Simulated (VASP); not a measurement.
# RbMnF3 in VASP: a series of runs

Runs on RbMnF3. Level: PBEsol. Tasks: single point.

Program: VASP 6.6.1. These are calculated values, not measurements. Logs are shortened: lines on timing, memory, paths and dates and some standing lists are left out, and cuts for length are marked.

### Step 1. The cell of the first run

Symmetry: Pm-3m, No. 221, cubic system. The conventional cell has a = 4.223 Å, b = 4.223 Å, c = 4.223 Å, α = 90.00°, β = 90.00°, γ = 90.00°. Within 3.9 Å of Rb (site symmetry m-3m) lie 12 F at 2.99 Å and 8 Mn at 3.66 Å. Within 2.8 Å of Mn (site symmetry m-3m) lie 6 F at 2.11 Å. F (site symmetry 4/mmm) has 2 Mn at 2.11 Å within 2.8 Å.

### Step 2. Single point, PBEsol, collinear spin, ferromagnetic start

INCAR

```
ALGO     = Normal         # electronic algorithm
EDIFF    = 1E-7           # SCF threshold, eV
ENCUT    = 520            # plane-wave cutoff, eV
GGA      = PS             # functional
ISIF     = 2              # what is computed and relaxed
ISMEAR   = 0              # smearing method
ISPIN    = 2              # spin polarisation
LASPH    = True           # aspherical terms in the spheres
LCHARG   = False          # write CHGCAR
LMAXMIX  = 4              # l up to which the mixer works
LORBIT   = 11             # projections on sites
LREAL    = False          # projectors in reciprocal space
LWAVE    = False          # write WAVECAR
MAGMOM   = 0 4.58 0 0 0   # initial moments
NBANDS   = 34             # bands
NELM     = 150            # most SCF steps
PREC     = Accurate       # precision mode
SIGMA    = 0.02           # smearing width, eV
```

KPOINTS

```
k-points
0
Gamma
  6 6 6
```

POSCAR

```
RbMnF3
1.0
    4.2232860341      0.0000000000      0.0000000000
    0.0000000000      4.2232860341      0.0000000000
    0.0000000000      0.0000000000      4.2232860341
Rb Mn F
1 1 3
Direct
    0.0000000000      0.0000000000      0.0000000000
    0.5000000000      0.5000000000      0.5000000000
    0.5000000000      0.0000000000      0.5000000000
    0.5000000000      0.5000000000      0.0000000000
    0.0000000000      0.5000000000      0.5000000000
```

Potentials or basis: VASP PAW PBE potentials, release 64 (Rb_sv, Mn_pv, F).

Started as:

```sh
cat potpaw_PBE.64/Rb_sv/POTCAR potpaw_PBE.64/Mn_pv/POTCAR potpaw_PBE.64/F/POTCAR > POTCAR
mpirun -np 1 vasp_std > vasp.out
```

OUTCAR:

```text
EDIFF = 1E-7
   ENCUT = 520
   GGA = PS
   ISIF = 2
   ISMEAR = 0
   ISPIN = 2
   LASPH = True
   LORBIT = 11
   LREAL = False
   NELM = 150
   PREC = Accurate

 ion  position               nearest neighbor table
   1  0.000  0.000  0.000-   3 2.99   4 2.99   5 2.99   3 2.99   5 2.99   4 2.99   5 2.99   5 2.99
                             3 2.99   4 2.99   3 2.99   4 2.99   2 3.66   2 3.66   2 3.66   2 3.66
   2  0.500  0.500  0.500-   3 2.11   4 2.11   5 2.11   4 2.11   3 2.11   5 2.11   1 3.66   1 3.66
                             1 3.66   1 3.66   1 3.66   1 3.66   1 3.66   1 3.66
   3  0.500  0.000  0.500-   2 2.11   2 2.11   1 2.99   1 2.99   1 2.99   1 2.99
   4  0.500  0.500  0.000-   2 2.11   2 2.11   1 2.99   1 2.99   1 2.99   1 2.99
   5  0.000  0.500  0.500-   2 2.11   2 2.11   1 2.99   1 2.99   1 2.99   1 2.99

  LATTYP: Found a simple cubic cell.
 ALAT       =     4.2232860341

  Lattice vectors:

 A1 = (   4.2232860341,   0.0000000000,   0.0000000000)
 A2 = (   0.0000000000,   4.2232860341,   0.0000000000)
 A3 = (   0.0000000000,   0.0000000000,   4.2232860341)

Analysis of symmetry for initial positions (statically):
=====================================================================
 Subroutine PRICEL returns:
 Original cell was already a primitive cell.

 Routine SETGRP: Setting up the symmetry group for a
 simple cubic supercell.

 Subroutine GETGRP returns: Found 48 space group operations
 (whereof 48 operations were pure point group operations)
 out of a pool of 48 trial point group operations.

The static configuration has the point symmetry O_h .

Analysis of symmetry for dynamics (positions and initial velocities):
=====================================================================
 Subroutine PRICEL returns:
 Original cell was already a primitive cell.

 Routine SETGRP: Setting up the symmetry group for a
 simple cubic supercell.

 Subroutine GETGRP returns: Found 48 space group operations
 (whereof 48 operations were pure point group operations)
 out of a pool of 48 trial point group operations.

The dynamic configuration has the point symmetry O_h .

Analysis of structural, dynamic, and magnetic symmetry:
=====================================================================
 Subroutine PRICEL returns:
 Original cell was already a primitive cell.

 Routine SETGRP: Setting up the symmetry group for a
 simple cubic supercell.

 Subroutine GETGRP returns: Found 48 space group operations
 (whereof 48 operations were pure point group operations)
 out of a pool of 48 trial point group operations.

The overall configuration has the point symmetry O_h .

 Subroutine INISYM returns: Found 48 space group operations
 (whereof 48 operations are pure point group operations),
 and found     1 'primitive' translations

----------------------------------------------------------------------------------------

                                     Primitive cell

  volume of cell :      75.3271

  direct lattice vectors                    reciprocal lattice vectors
     4.223286034  0.000000000  0.000000000     0.236782447  0.000000000  0.000000000
     0.000000000  4.223286034  0.000000000     0.000000000  0.236782447  0.000000000
     0.000000000  0.000000000  4.223286034     0.000000000  0.000000000  0.236782447

  length of vectors
     4.223286034  4.223286034  4.223286034     0.236782447  0.236782447  0.236782447

  position of ions in fractional coordinates (direct lattice)
     0.000000000  0.000000000  0.000000000
     0.500000000  0.500000000  0.500000000
     0.500000000  0.000000000  0.500000000
     0.500000000  0.500000000  0.000000000
     0.000000000  0.500000000  0.500000000

  ion indices of the primitive-cell ions
   primitive index   ion index
                 1           1
                 2           2
                 3           3
                 4           4
                 5           5

----------------------------------------------------------------------------------------
[... 27 lines left out ...]
  0.000000  0.000000  0.000000      1.000000
  0.166667  0.000000  0.000000      6.000000
  0.333333  0.000000  0.000000      6.000000
  0.500000  0.000000  0.000000      3.000000
  0.166667  0.166667  0.000000     12.000000
  0.333333  0.166667  0.000000     24.000000
[... 12 lines left out ...]
  0.500000  0.500000  0.333333      6.000000
  0.500000  0.500000  0.500000      1.000000
   k-points           NKPTS =     20   k-points in BZ     NKDIM =     20   number of bands    NBANDS=     34
   number of dos      NEDOS =    301   number of ions     NIONS =      5
   total plane-waves  NPLWV =  32768
   dimension x,y,z NGX =    32 NGY =   32 NGZ =   32
   dimension x,y,z NGXF=    64 NGYF=   64 NGZF=   64
   ions per type =               1   1   3
   NGX,Y,Z   is equivalent  to a cutoff of  12.60, 12.60, 12.60 a.u.
   NGXF,Y,Z  is equivalent  to a cutoff of  25.19, 25.19, 25.19 a.u.
 SYSTEM =  unknown system
[... 18 lines left out ...]
   TEBEG  =    0.0;   TEEND  =   0.0 temperature during run
   PSTRESS=    0.0 pullay stress
   NELECT =      43.0000    total number of electrons
   NUPDOWN=      -1.0000    fix difference up-down
   EMIN   =  10.00;   EMAX   =-10.00  energy-range for DOS
   EFERMI =   0.00;   METHOD = LEGACY
   ISMEAR =     0;   SIGMA  =   0.02  broadening in eV -4-tet -1-fermi 0-gaus
   EFERMI_NEDOS =   21; number of points for ismear=-14 and -15
   IALGO  =     38    algorithm
   IMIX   =      4    mixing-type and parameters
     AMIX     =   0.40;   BMIX     =  1.00
     AMIX_MAG =   1.60;   BMIX_MAG =  1.00
  volume/ion in A,a.u.               =      15.07       101.67
  Fermi-wavevector in a.u.,A,eV,Ry     =   1.358044  2.566331 25.092998  1.844283
  Thomas-Fermi vector in A             =   2.484911
   LORBIT       =     11    0 simple, 1 ext, 2 COOP (PROOUT), +10 PAW based schemes
   GGA     = PS    functional components
   LHFCALC =     F    Hartree Fock is set to
   AEXX    =    0.0000 exact exchange contribution
   IVDW    =     0    specifies the selected vdW correction
   LEPSILON=     F    determine dielectric tensor
   LRPA    =     F    only Hartree local field effects (RPA)
 spin polarized calculation
 Gauss-broadening in eV      SIGMA  =   0.02
  energy-cutoff  :      520.00
  volume of cell :       75.33
 maximum number of plane-waves:      2054
 NGX is ok and might be reduce to    32
   NGX = 15   NGY = 15   NGZ = 15

 number of electron      42.9999964 magnetization       5.0000018

 Free energy of the ion-electron system (eV)
  ---------------------------------------------------
  ext. energy  EPLUGINS =         0.00000000
  ---------------------------------------------------
  free energy    TOTEN  =       -29.15476242 eV

  energy without entropy =      -29.15476242  energy(sigma->0) =      -29.15476242

 E-fermi :   3.2207     XC(G=0):  -9.8709

 val. band max:        3.0335868602   @ k =   0.5000   0.5000   0.5000
 cond. band min:       4.4258907695   @ k =   0.0000   0.0000   0.0000
 fundamental gap:      1.3923039093
 Fermi energy:         3.2207447491

 spin component 1

 k-point     1 :       0.0000    0.0000    0.0000
  band No.  band energies     occupation
      1     -47.0996      1.00000
      2     -47.0996      1.00000
      3     -47.0996      1.00000
      4     -23.7805      1.00000
      5     -21.2190      1.00000
      6     -20.8693      1.00000
[... 709 lines left out ...]
     32      13.1344      0.00000
     33      13.1344      0.00000
 Fermi energy:         3.2207447491

 spin component 2

 k-point     1 :       0.0000    0.0000    0.0000
  band No.  band energies     occupation
      1     -42.2155      1.00000
      2     -42.2155      1.00000
      3     -42.2155      1.00000
      4     -23.7761      1.00000
      5     -21.0609      1.00000
      6     -20.7175      1.00000
[... 709 lines left out ...]
     32      13.3099      0.00000
     33      13.3099      0.00000
 [bands above 33 left out]

------------------------ aborting loop because EDIFF is reached ----------------------------------------

  FORCE on cell =-STRESS in cart. coord.  units (eV):
  Direction    XX          YY          ZZ          XY          YZ          ZX
  --------------------------------------------------------------------------------------
  -------------------------------------------------------------------------------------
  Total       -0.0006503     -0.0006503     -0.0006503     -0.0000000     -0.0000000      0.0000000
  in kB       -0.0138319     -0.0138319     -0.0138319     -0.0000000     -0.0000000      0.0000000
  external PRESSURE =      -0.0138319 kB  Pullay stress =       0.0000000 kB

 VOLUME and BASIS-vectors are now :
 -----------------------------------------------------------------------------
  energy-cutoff  :      520.00
  volume of cell :       75.33
      direct lattice vectors                 reciprocal lattice vectors
     4.223286034  0.000000000  0.000000000     0.236782447  0.000000000  0.000000000
     0.000000000  4.223286034  0.000000000     0.000000000  0.236782447  0.000000000
     0.000000000  0.000000000  4.223286034     0.000000000  0.000000000  0.236782447

 POSITION                                       TOTAL-FORCE (eV/Angst)
 -----------------------------------------------------------------------------------
      0.00000      0.00000      0.00000         0.000000      0.000000      0.000000
      2.11164      2.11164      2.11164         0.000000      0.000000      0.000000
      2.11164      0.00000      2.11164         0.000000      0.000000      0.000000
      2.11164      2.11164      0.00000         0.000000      0.000000      0.000000
      0.00000      2.11164      2.11164         0.000000      0.000000      0.000000
 -----------------------------------------------------------------------------------
    total drift:                                0.000000     -0.000000     -0.000000

  FREE ENERGIE OF THE ION-ELECTRON SYSTEM (eV)
  ---------------------------------------------------
  free  energy   TOTEN  =       -29.1547624172 eV

  energy  without entropy=      -29.1547624172  energy(sigma->0) =      -29.15476242

 total charge

# of ion       s       p       d       tot
------------------------------------------
    1        1.935   5.358   0.023   7.317
    2        0.175   6.160   4.960  11.295
    3        1.731   4.347   0.000   6.078
    4        1.731   4.347   0.000   6.078
    5        1.731   4.347   0.000   6.078
--------------------------------------------------
tot          7.304  24.559   4.983  36.846

 magnetization (x)

# of ion       s       p       d       tot
------------------------------------------
    1       -0.000   0.000   0.000   0.001
    2        0.027   0.025   4.514   4.565
    3        0.006   0.059   0.000   0.065
    4        0.006   0.059   0.000   0.065
    5        0.006   0.059   0.000   0.065
--------------------------------------------------
tot          0.045   0.202   4.514   4.761
```

Run time: 43 s. Hardware: 1 thread of Intel Xeon Platinum 8488C (Sapphire Rapids), shared host; peak memory 0.24 GiB.

What came out:

- Free energy: -29.1548 eV
- Pressure: 0.0 GPa
- Band gap on the k mesh: 1.39 eV (least direct gap 2.03 eV)
- Net moment: 5.00 μB per cell
- Site moments: Rb +0.00; Mn +4.57; F +0.07 μB
- Valence electrons inside the program's atomic spheres: Rb 7.32; Mn 11.29; F 6.08

Caveat: the PAW data sets were made with another functional, which shifts forces and pressure a little; a cell with one magnetic atom can't hold antiferromagnetic order, which such compounds often take. A k mesh can miss the band edges.

### Step 3. Single point, PBEsol, collinear spin, ferromagnetic start (uniaxial strain along a: -4.5 %)

INCAR

```
SYSTEM = RbMnF3
PREC     = Accurate       ! precision mode
ENCUT    = 520            ! plane-wave cutoff, eV
EDIFF    = 1E-6           ! SCF threshold, eV
ISMEAR   = 0              ! smearing method
SIGMA    = 0.02           ! smearing width, eV
LREAL    = .FALSE.        ! projectors in reciprocal space
LASPH    = .TRUE.         ! aspherical terms in the spheres
NELM     = 150            ! most SCF steps
ALGO     = Normal         ! electronic algorithm
ISIF     = 2              ! what is computed and relaxed
LWAVE    = .FALSE.        ! write WAVECAR
LCHARG   = .FALSE.        ! write CHGCAR
ISPIN    = 2              ! spin polarisation
MAGMOM   = 0 4.58 0 0 0   ! initial moments
LORBIT   = 11             ! projections on sites
LMAXMIX  = 4              ! l up to which the mixer works
GGA      = PS             ! functional
NBANDS   = 34             ! bands
```

KPOINTS

```
Automatic mesh
0
G
  6 6 6
  0 0 0
```

Edit POSCAR of step 2 so:

```diff
@@ -2,5 +2,5 @@
 1.0
-    4.2232860341      0.0000000000      0.0000000000
-    0.0000000000      4.2232860341      0.0000000000
-    0.0000000000      0.0000000000      4.2232860341
+    4.0332381625      0.0000000000      0.0000000000
+    0.0000000000      4.2707980020      0.0000000000
+    0.0000000000      0.0000000000      4.2707980020
 Rb Mn F
```

Potentials or basis: VASP PAW PBE potentials, release 64 (Rb_sv, Mn_pv, F).

Started as:

```sh
cat potpaw_PBE.64/Rb_sv/POTCAR potpaw_PBE.64/Mn_pv/POTCAR potpaw_PBE.64/F/POTCAR > POTCAR
mpirun -np 1 vasp_std > vasp.out
```

Wall time 2.4 min (1 thread of Intel Xeon Platinum 8488C (Sapphire Rapids), shared host); peak memory 0.29 GiB.

It converged, with:

| Item | Value |
| --- | --- |
| Free energy | -29.0987 eV |
| Pressure | 2.1 GPa |
| Band gap on the k mesh | 1.12 eV (least direct gap 1.76 eV) |
| Net moment | 5.00 μB per cell |
| Site moments | Rb +0.00; Mn +4.56; F +0.07 μB |
| Valence electrons inside the program's atomic spheres | Rb 7.32; Mn 11.33; F 6.08, 6.10 (each value once) |

Stress tensor (GPa, compression positive):
```
5.52 0.00 0.00
0.00 0.41 0.00
0.00 0.00 0.41
```

Levels at points of the mesh, in eV from the valence-band top:
Spin up:
```
           k point  band 22  band 23  band 24  band 25  band 26  band 27
(0.00, 0.00, 0.00)    -3.05    -2.47    -2.29     1.14     4.43     4.69
(0.50, 0.00, 0.00)    -2.30    -2.30    -1.26     4.43     4.64     5.83
(0.00, 0.50, 0.00)    -2.51    -2.35    -1.39     4.19     4.22     5.41
(0.50, 0.50, 0.00)    -2.08    -2.06    -0.12     4.84     6.21     6.80
(0.00, 0.50, 0.50)    -2.25    -1.81    -0.50     4.59     5.92     6.65
(0.50, 0.50, 0.50)    -2.06    -0.50     0.00     4.47     4.47     4.52
```
Spin down:
```
           k point  band 16  band 17  band 18  band 19  band 20  band 21  band 22  band 23
(0.00, 0.00, 0.00)    -5.41    -5.21    -5.21    -5.20     1.12     1.16     1.16     1.67
(0.50, 0.00, 0.00)    -6.03    -5.68    -5.42    -5.42     1.23     1.84     1.84     1.95
(0.00, 0.50, 0.00)    -5.58    -5.58    -5.55    -5.45     1.23     1.65     1.65     2.03
(0.50, 0.50, 0.00)    -5.90    -5.44    -5.43    -5.06     1.63     1.82     2.11     2.12
(0.00, 0.50, 0.50)    -5.88    -5.82    -5.82    -5.01     1.63     1.63     1.96     2.42
(0.50, 0.50, 0.50)    -5.96    -5.01    -5.01    -4.98     1.99     2.14     2.14     3.43
```

Caveat: the cell differs from its parent crystal (uniaxial strain along a: -4.5 %); the PAW data sets were made with another functional, which shifts forces and pressure a little; a cell with one magnetic atom can't hold antiferromagnetic order, which such compounds often take. A k mesh can miss the band edges.

### Step 4. Single point, PBEsol, collinear spin, ferromagnetic start (uniaxial strain along a: -4.5 %, then relaxed in part)

INCAR

```
SYSTEM = RbMnF3
PREC = Accurate
ENCUT = 520
EDIFF = 1E-6
ISMEAR = 0
SIGMA = 0.02
LREAL = .FALSE.
LASPH = .TRUE.
NELM = 150
ALGO = Normal
ISIF = 2
LWAVE = .FALSE.
LCHARG = .TRUE.
ISPIN = 2
MAGMOM = 0 4.58 0 0 0
LORBIT = 11
LMAXMIX = 4
GGA = PS
LELF = .TRUE.
LVHAR = .TRUE.
NBANDS = 34
```

KPOINTS is that of step 3.

Edit POSCAR of step 3 so:

```diff
@@ -3,4 +3,4 @@
     4.0332381625      0.0000000000      0.0000000000
-    0.0000000000      4.2707980020      0.0000000000
-    0.0000000000      0.0000000000      4.2707980020
+    0.0000000000      4.2820648112      0.0000000000
+    0.0000000000      0.0000000000      4.2820648112
 Rb Mn F
```

Started as:

```sh
cat potpaw_PBE.64/Rb_sv/POTCAR potpaw_PBE.64/Mn_pv/POTCAR potpaw_PBE.64/F/POTCAR > POTCAR
mpirun -np 1 vasp_std > vasp.out
```

Wall time 2.5 min (1 thread of Intel Xeon Platinum 8488C (Sapphire Rapids), shared host); peak memory 0.29 GiB.

Results (log left out):

```
Free energy                                           : -29.0999 eV
Pressure                                              : 1.7 GPa
Band gap on the k mesh                                : 1.13 eV (least direct gap 1.77 eV)
Net moment                                            : 5.00 μB per cell
Site moments                                          : Rb +0.00; Mn +4.56; F +0.07 μB
Valence electrons inside the program's atomic spheres : Rb 7.32; Mn 11.32; F 6.08, 6.10 (each value once)
```

Stress tensor (GPa, compression positive):
```
 5.22  0.00  0.00
 0.00 -0.01  0.00
 0.00  0.00 -0.01
```

Levels at points of the mesh, in eV from the valence-band top:
Spin up:
```tsv
k point	band 22	band 23	band 24	band 25	band 26	band 27
(0.00, 0.00, 0.00)	-3.04	-2.48	-2.29	1.13	4.46	4.72
(0.50, 0.00, 0.00)	-2.28	-2.28	-1.26	4.45	4.63	5.87
(0.00, 0.50, 0.00)	-2.51	-2.34	-1.39	4.16	4.22	5.43
(0.50, 0.50, 0.00)	-2.07	-2.06	-0.13	4.85	6.23	6.79
(0.00, 0.50, 0.50)	-2.25	-1.80	-0.52	4.58	5.92	6.63
(0.50, 0.50, 0.50)	-2.05	-0.51	0.00	4.48	4.48	4.53
```
Spin down:
```tsv
k point	band 16	band 17	band 18	band 19	band 20	band 21	band 22	band 23
(0.00, 0.00, 0.00)	-5.36	-5.17	-5.17	-5.16	1.14	1.18	1.18	1.67
(0.50, 0.00, 0.00)	-5.98	-5.63	-5.38	-5.38	1.24	1.86	1.86	1.95
(0.00, 0.50, 0.00)	-5.54	-5.53	-5.52	-5.41	1.24	1.66	1.66	2.03
(0.50, 0.50, 0.00)	-5.85	-5.39	-5.39	-5.02	1.64	1.83	2.11	2.13
(0.00, 0.50, 0.50)	-5.86	-5.77	-5.77	-4.97	1.64	1.64	1.96	2.43
(0.50, 0.50, 0.50)	-5.91	-4.97	-4.97	-4.94	1.99	2.15	2.15	3.41
```

Caveat: the cell differs from its parent crystal (uniaxial strain along a: -4.5 %, then relaxed in part); the PAW data sets were made with another functional, which shifts forces and pressure a little; a cell with one magnetic atom can't hold antiferromagnetic order, which such compounds often take. A k mesh can miss the band edges.

### Step 5. The runs side by side

| cell | gap on the mesh (eV) | pressure (GPa) | moment (μB) |
| --- | --- | --- | --- |
| a = 4.223 Å, 5 atoms | 1.39 | 0.0 | 5.00 |
| a = 4.033, b = 4.271, c = 4.271 Å, 5 atoms | 1.12 | 2.1 | 5.00 |
| a = 4.033, b = 4.282, c = 4.282 Å, 5 atoms | 1.13 | 1.7 | 5.00 |

Alike in all rows: task single point; level PBEsol; potentials or basis VASP PAW PBE potentials, release 64 (Rb_sv, Mn_pv, F); spin collinear, ferromagnetic start; k mesh 6 × 6 × 6; cutoff (eV) 520; smearing gaussian 0.02 eV.

Caveats: the PAW data sets were made with another functional, which shifts forces and pressure a little; a cell with one magnetic atom can't hold antiferromagnetic order, which such compounds often take.

Absolute energies hang on the potentials; compare differences alone.
